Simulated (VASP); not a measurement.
# SmCd (Pm-3m) in VASP: electric field gradients with PBEsol

Aim: the electric field gradients of SmCd with PBEsol.

Program: VASP 6.6.1. These are calculated values, not measurements. Logs are shortened: lines on timing, memory, paths and dates and some standing lists are left out, and cuts for length are marked.

## (1) The cell of the first run

The structure is cubic, space group Pm-3m (No. 221). The conventional cell has a = 3.799 Å, b = 3.799 Å, c = 3.799 Å, α = 90.00°, β = 90.00°, γ = 90.00°. Sm (site symmetry m-3m) has 8 Cd at 3.29 Å and 6 Sm at 3.80 Å within 4.3 Å. Within 4.3 Å of Cd (site symmetry m-3m) lie 8 Sm at 3.29 Å and 6 Cd at 3.80 Å.

## (2) Electric field gradients, PBEsol, collinear spin, ferromagnetic start

Input file INCAR:

```
SYSTEM = SmCd
PREC = Accurate ; ENCUT = 520
EDIFF = 1E-8 ; ISMEAR = -1
SIGMA = 0.05 ; LREAL = .FALSE.
LASPH = .TRUE. ; NELM = 150
ALGO = Normal ; ISIF = 2
LWAVE = .FALSE. ; LCHARG = .FALSE.
ISPIN = 2 ; MAGMOM = 5 0
LORBIT = 11 ; LMAXMIX = 6
GGA = PS ; LEFG = .TRUE.
NBANDS = 25
```

Input file KPOINTS:

```
Automatic mesh
0
G
  11 11 11
  0 0 0
```

Input file POSCAR:

```
SmCd
1.0
    3.7992873000      0.0000000000      0.0000000000
    0.0000000000      3.7992873000      0.0000000000
    0.0000000000      0.0000000000      3.7992873000
Sm Cd
1 1
Direct
    0.5000000000      0.5000000000      0.5000000000
    0.0000000000      0.0000000000      0.0000000000
```

Potentials or basis: VASP PAW PBE potentials, release 64 (Sm, Cd).

On the command line:

```sh
$ cat potpaw_PBE.64/Sm/POTCAR potpaw_PBE.64/Cd/POTCAR > POTCAR
$ mpirun -np 1 vasp_std > vasp.out
```

OUTCAR:

```text
SYSTEM = SmCd
   PREC = Accurate
   ENCUT = 520
   EDIFF = 1E-8
   ISMEAR = -1
   LREAL = .FALSE.
   LASPH = .TRUE.
   NELM = 150
   ISIF = 2
   ISPIN = 2
   LORBIT = 11
   GGA = PS

 ion  position               nearest neighbor table
   1  0.500  0.500  0.500-   2 3.29   2 3.29   2 3.29   2 3.29   2 3.29   2 3.29   2 3.29   2 3.29

   2  0.000  0.000  0.000-   1 3.29   1 3.29   1 3.29   1 3.29   1 3.29   1 3.29   1 3.29   1 3.29

  LATTYP: Found a simple cubic cell.
 ALAT       =     3.7992873000

  Lattice vectors:

 A1 = (   3.7992873000,   0.0000000000,   0.0000000000)
 A2 = (   0.0000000000,   3.7992873000,   0.0000000000)
 A3 = (   0.0000000000,   0.0000000000,   3.7992873000)

Analysis of symmetry for initial positions (statically):
=====================================================================
 Subroutine PRICEL returns:
 Original cell was already a primitive cell.

 Routine SETGRP: Setting up the symmetry group for a
 simple cubic supercell.

 Subroutine GETGRP returns: Found 48 space group operations
 (whereof 48 operations were pure point group operations)
 out of a pool of 48 trial point group operations.

The static configuration has the point symmetry O_h .

Analysis of symmetry for dynamics (positions and initial velocities):
=====================================================================
 Subroutine PRICEL returns:
 Original cell was already a primitive cell.

 Routine SETGRP: Setting up the symmetry group for a
 simple cubic supercell.

 Subroutine GETGRP returns: Found 48 space group operations
 (whereof 48 operations were pure point group operations)
 out of a pool of 48 trial point group operations.

The dynamic configuration has the point symmetry O_h .

Analysis of structural, dynamic, and magnetic symmetry:
=====================================================================
 Subroutine PRICEL returns:
 Original cell was already a primitive cell.

 Routine SETGRP: Setting up the symmetry group for a
 simple cubic supercell.

 Subroutine GETGRP returns: Found 48 space group operations
 (whereof 48 operations were pure point group operations)
 out of a pool of 48 trial point group operations.

The overall configuration has the point symmetry O_h .

 Subroutine INISYM returns: Found 48 space group operations
 (whereof 48 operations are pure point group operations),
 and found     1 'primitive' translations

----------------------------------------------------------------------------------------

                                     Primitive cell

  volume of cell :      54.8411

  direct lattice vectors                    reciprocal lattice vectors
     3.799287300  0.000000000  0.000000000     0.263207260  0.000000000  0.000000000
     0.000000000  3.799287300  0.000000000     0.000000000  0.263207260  0.000000000
     0.000000000  0.000000000  3.799287300     0.000000000  0.000000000  0.263207260

  length of vectors
     3.799287300  3.799287300  3.799287300     0.263207260  0.263207260  0.263207260

  position of ions in fractional coordinates (direct lattice)
     0.500000000  0.500000000  0.500000000
     0.000000000  0.000000000  0.000000000

  ion indices of the primitive-cell ions
   primitive index   ion index
                 1           1
                 2           2

----------------------------------------------------------------------------------------

 KPOINTS: Automatic mesh

Automatic generation of k-mesh.
 Grid dimensions read from file:
 generate k-points for:   11   11   11

 Generating k-lattice:

[... 54 lines left out ...]
   ICHARG =      2    charge: 1-file 2-atom 10-const
   ISPIN  =      2    spin polarized calculation?
   LNONCOLLINEAR =      F non collinear calculations
   LSORBIT =      F    spin-orbit coupling
   LASPH  =      T    aspherical Exc in radial PAW
   ENCUT  =  520.0 eV  38.22 Ry    6.18 a.u.   7.06  7.06  7.06*2*pi/ulx,y,z
   NELM   =    150;   NELMIN=  2; NELMDL= -5     # of ELM steps
   EDIFF  = 0.1E-07   stopping-criterion for ELM
   LREAL  =      F    real-space projection
   EDIFFG = 0.1E-06   stopping-criterion for IOM
   NSW    =      0    number of steps for IOM
   IBRION =     -1    ionic relax: 0-MD 1-quasi-New 2-CG
   NFREE  =      0    steps in history (QN), initial steepest desc. (CG)
   ISIF   =      2    stress and relaxation
   ISYM   =      2    0-nonsym 1-usesym 2-fastsym
   POTIM  = 0.5000    time-step for ionic-motion
   TEBEG  =    0.0;   TEEND  =   0.0 temperature during run
   PSTRESS=    0.0 pullay stress
   NELECT =      28.0000    total number of electrons
   NUPDOWN=      -1.0000    fix difference up-down
   EMIN   =  10.00;   EMAX   =-10.00  energy-range for DOS
   EFERMI =   0.00;   METHOD = LEGACY
   ISMEAR =    -1;   SIGMA  =   0.05  broadening in eV -4-tet -1-fermi 0-gaus
   EFERMI_NEDOS =   21; number of points for ismear=-14 and -15
   IALGO  =     38    algorithm
   IMIX   =      4    mixing-type and parameters
     AMIX     =   0.40;   BMIX     =  1.00
     AMIX_MAG =   1.60;   BMIX_MAG =  1.00
  volume/ion in A,a.u.               =      27.42       185.04
  Fermi-wavevector in a.u.,A,eV,Ry     =   1.308455  2.472621 23.293906  1.712054
  Thomas-Fermi vector in A             =   2.439120
   LORBIT       =     11    0 simple, 1 ext, 2 COOP (PROOUT), +10 PAW based schemes
   GGA     = PS    functional components
   LHFCALC =     F    Hartree Fock is set to
   AEXX    =    0.0000 exact exchange contribution
   IVDW    =     0    specifies the selected vdW correction
   LEPSILON=     F    determine dielectric tensor
   LRPA    =     F    only Hartree local field effects (RPA)
 spin polarized calculation
  energy-cutoff  :      520.00
  volume of cell :       54.84
 maximum number of plane-waves:      1492
   NGX = 15   NGY = 15   NGZ = 15

 number of electron      28.0000004 magnetization       5.9512270

 Free energy of the ion-electron system (eV)
  ---------------------------------------------------
  ext. energy  EPLUGINS =         0.00000000
  ---------------------------------------------------
  free energy    TOTEN  =       -11.54772941 eV

  energy without entropy =      -11.46943750  energy(sigma->0) =      -11.50858345

 E-fermi :   2.8356     XC(G=0): -10.4910

 val. band max:        2.8338060338   @ k =   0.3636   0.3636   0.0000
 cond. band min:       2.8356887182   @ k =   0.4545   0.4545   0.3636
 fundamental gap:      0.0018826844
 Fermi energy:         2.8355538656

 spin component 1

 k-point     1 :       0.0000    0.0000    0.0000
  band No.  band energies     occupation
      1     -37.1646      1.00000
      2     -16.6342      1.00000
      3     -16.6342      1.00000
      4     -16.6342      1.00000
      5      -5.9008      1.00000
      6      -5.9008      1.00000
[... 661 lines left out ...]
     24       9.9778      0.00000
     25      10.6225      0.00000

 [... further k-points ...]

 spin component 2

 k-point     1 :       0.0000    0.0000    0.0000
  band No.  band energies     occupation
      1     -34.5909      1.00000
      2     -14.7153      1.00000
      3     -14.7153      1.00000
      4     -14.7153      1.00000
      5      -5.8802      1.00000
      6      -5.8802      1.00000
[... 661 lines left out ...]
     24      10.7398      0.00000
     25      11.3594      0.00000

 [... further k-points ...]
[... 5 lines left out ...]
  --------------------------------------------------------------------------------------
  -------------------------------------------------------------------------------------
  Total        0.1624834      0.1624834      0.1624834      0.0000000      0.0000000     -0.0000000
  in kB        4.7469331      4.7469331      4.7469331      0.0000000      0.0000000     -0.0000000
  external PRESSURE =       4.7469331 kB  Pullay stress =       0.0000000 kB

 VOLUME and BASIS-vectors are now :
 -----------------------------------------------------------------------------
  energy-cutoff  :      520.00
  volume of cell :       54.84
      direct lattice vectors                 reciprocal lattice vectors
     3.799287300  0.000000000  0.000000000     0.263207260  0.000000000  0.000000000
     0.000000000  3.799287300  0.000000000     0.000000000  0.263207260  0.000000000
     0.000000000  0.000000000  3.799287300     0.000000000  0.000000000  0.263207260

 POSITION                                       TOTAL-FORCE (eV/Angst)
 -----------------------------------------------------------------------------------
      1.89964      1.89964      1.89964         0.000000      0.000000      0.000000
      0.00000      0.00000      0.00000         0.000000      0.000000      0.000000
 -----------------------------------------------------------------------------------
    total drift:                                0.000000      0.000000      0.000000

  FREE ENERGIE OF THE ION-ELECTRON SYSTEM (eV)
  ---------------------------------------------------
  free  energy   TOTEN  =       -11.5477294075 eV

  energy  without entropy=      -11.4694374992  energy(sigma->0) =      -11.50858345

 Electric field gradients (V/A^2)
---------------------------------------------------------------------
 ion       V_xx      V_yy      V_zz      V_xy      V_xz      V_yz
---------------------------------------------------------------------
   1       0.000     0.000    -0.000     0.000     0.000    -0.000
   2       0.000     0.000    -0.000     0.000    -0.000     0.000
---------------------------------------------------------------------

 Electric field gradients after diagonalization (V/A^2)
 (convention: |V_zz| > |V_xx| > |V_yy|)
----------------------------------------------------------------------
 ion       V_xx      V_yy      V_zz     asymmetry (V_yy - V_xx)/ V_zz
----------------------------------------------------------------------
   1      -0.000     0.000     0.000       0.716
   2       0.000     0.000    -0.000       0.436
----------------------------------------------------------------------

           NMR quadrupolar parameters

 Cq : quadrupolar parameter    Cq=e*Q*V_zz/h
 eta: asymmetry parameters     (V_yy - V_xx)/ V_zz
 Q  : nuclear electric quadrupole moment in mb (millibarn)
----------------------------------------------------------------------
 ion       Cq(MHz)       eta       Q (mb)
----------------------------------------------------------------------
   1       0.000       0.716       1.000
   2      -0.000       0.436       1.000
----------------------------------------------------------------------

 total charge

# of ion       s       p       d       f       tot
--------------------------------------------------
    1        2.050   5.621   0.387   5.527  13.585
    2        0.630   0.316   9.437   0.000  10.384
--------------------------------------------------
tot          2.680   5.938   9.825   5.527  23.969

 magnetization (x)

# of ion       s       p       d       f       tot
--------------------------------------------------
    1       -0.010  -0.074   0.083   5.506   5.505
    2       -0.014   0.022   0.005   0.000   0.014
--------------------------------------------------
tot         -0.024  -0.052   0.088   5.506   5.518
```

Wall time 5.1 min (1 thread of AMD EPYC 7R43 (Zen 3), shared host); peak memory 0.24 GiB.

Results:

| Item | Value |
| --- | --- |
| Free energy | -11.5477 eV |
| Pressure | 0.5 GPa |
| Net moment | 5.95 μB per cell |
| Site moments | Sm +5.50; Cd +0.01 μB |
| Largest electric field gradient by atom | zero within the noise of the run |
| Valence electrons inside the program's atomic spheres | Sm 13.59; Cd 10.38 |

Caveat: the magnetic or orbital state may not be the lowest; the PAW data sets were made with another functional, which shifts forces and pressure a little; spin-orbit coupling is left out, which moves the levels of the heavy elements; semilocal functionals describe open f shells poorly, which spoils levels, moments and volumes. The state reached can hang on the start; a lower one may exist.
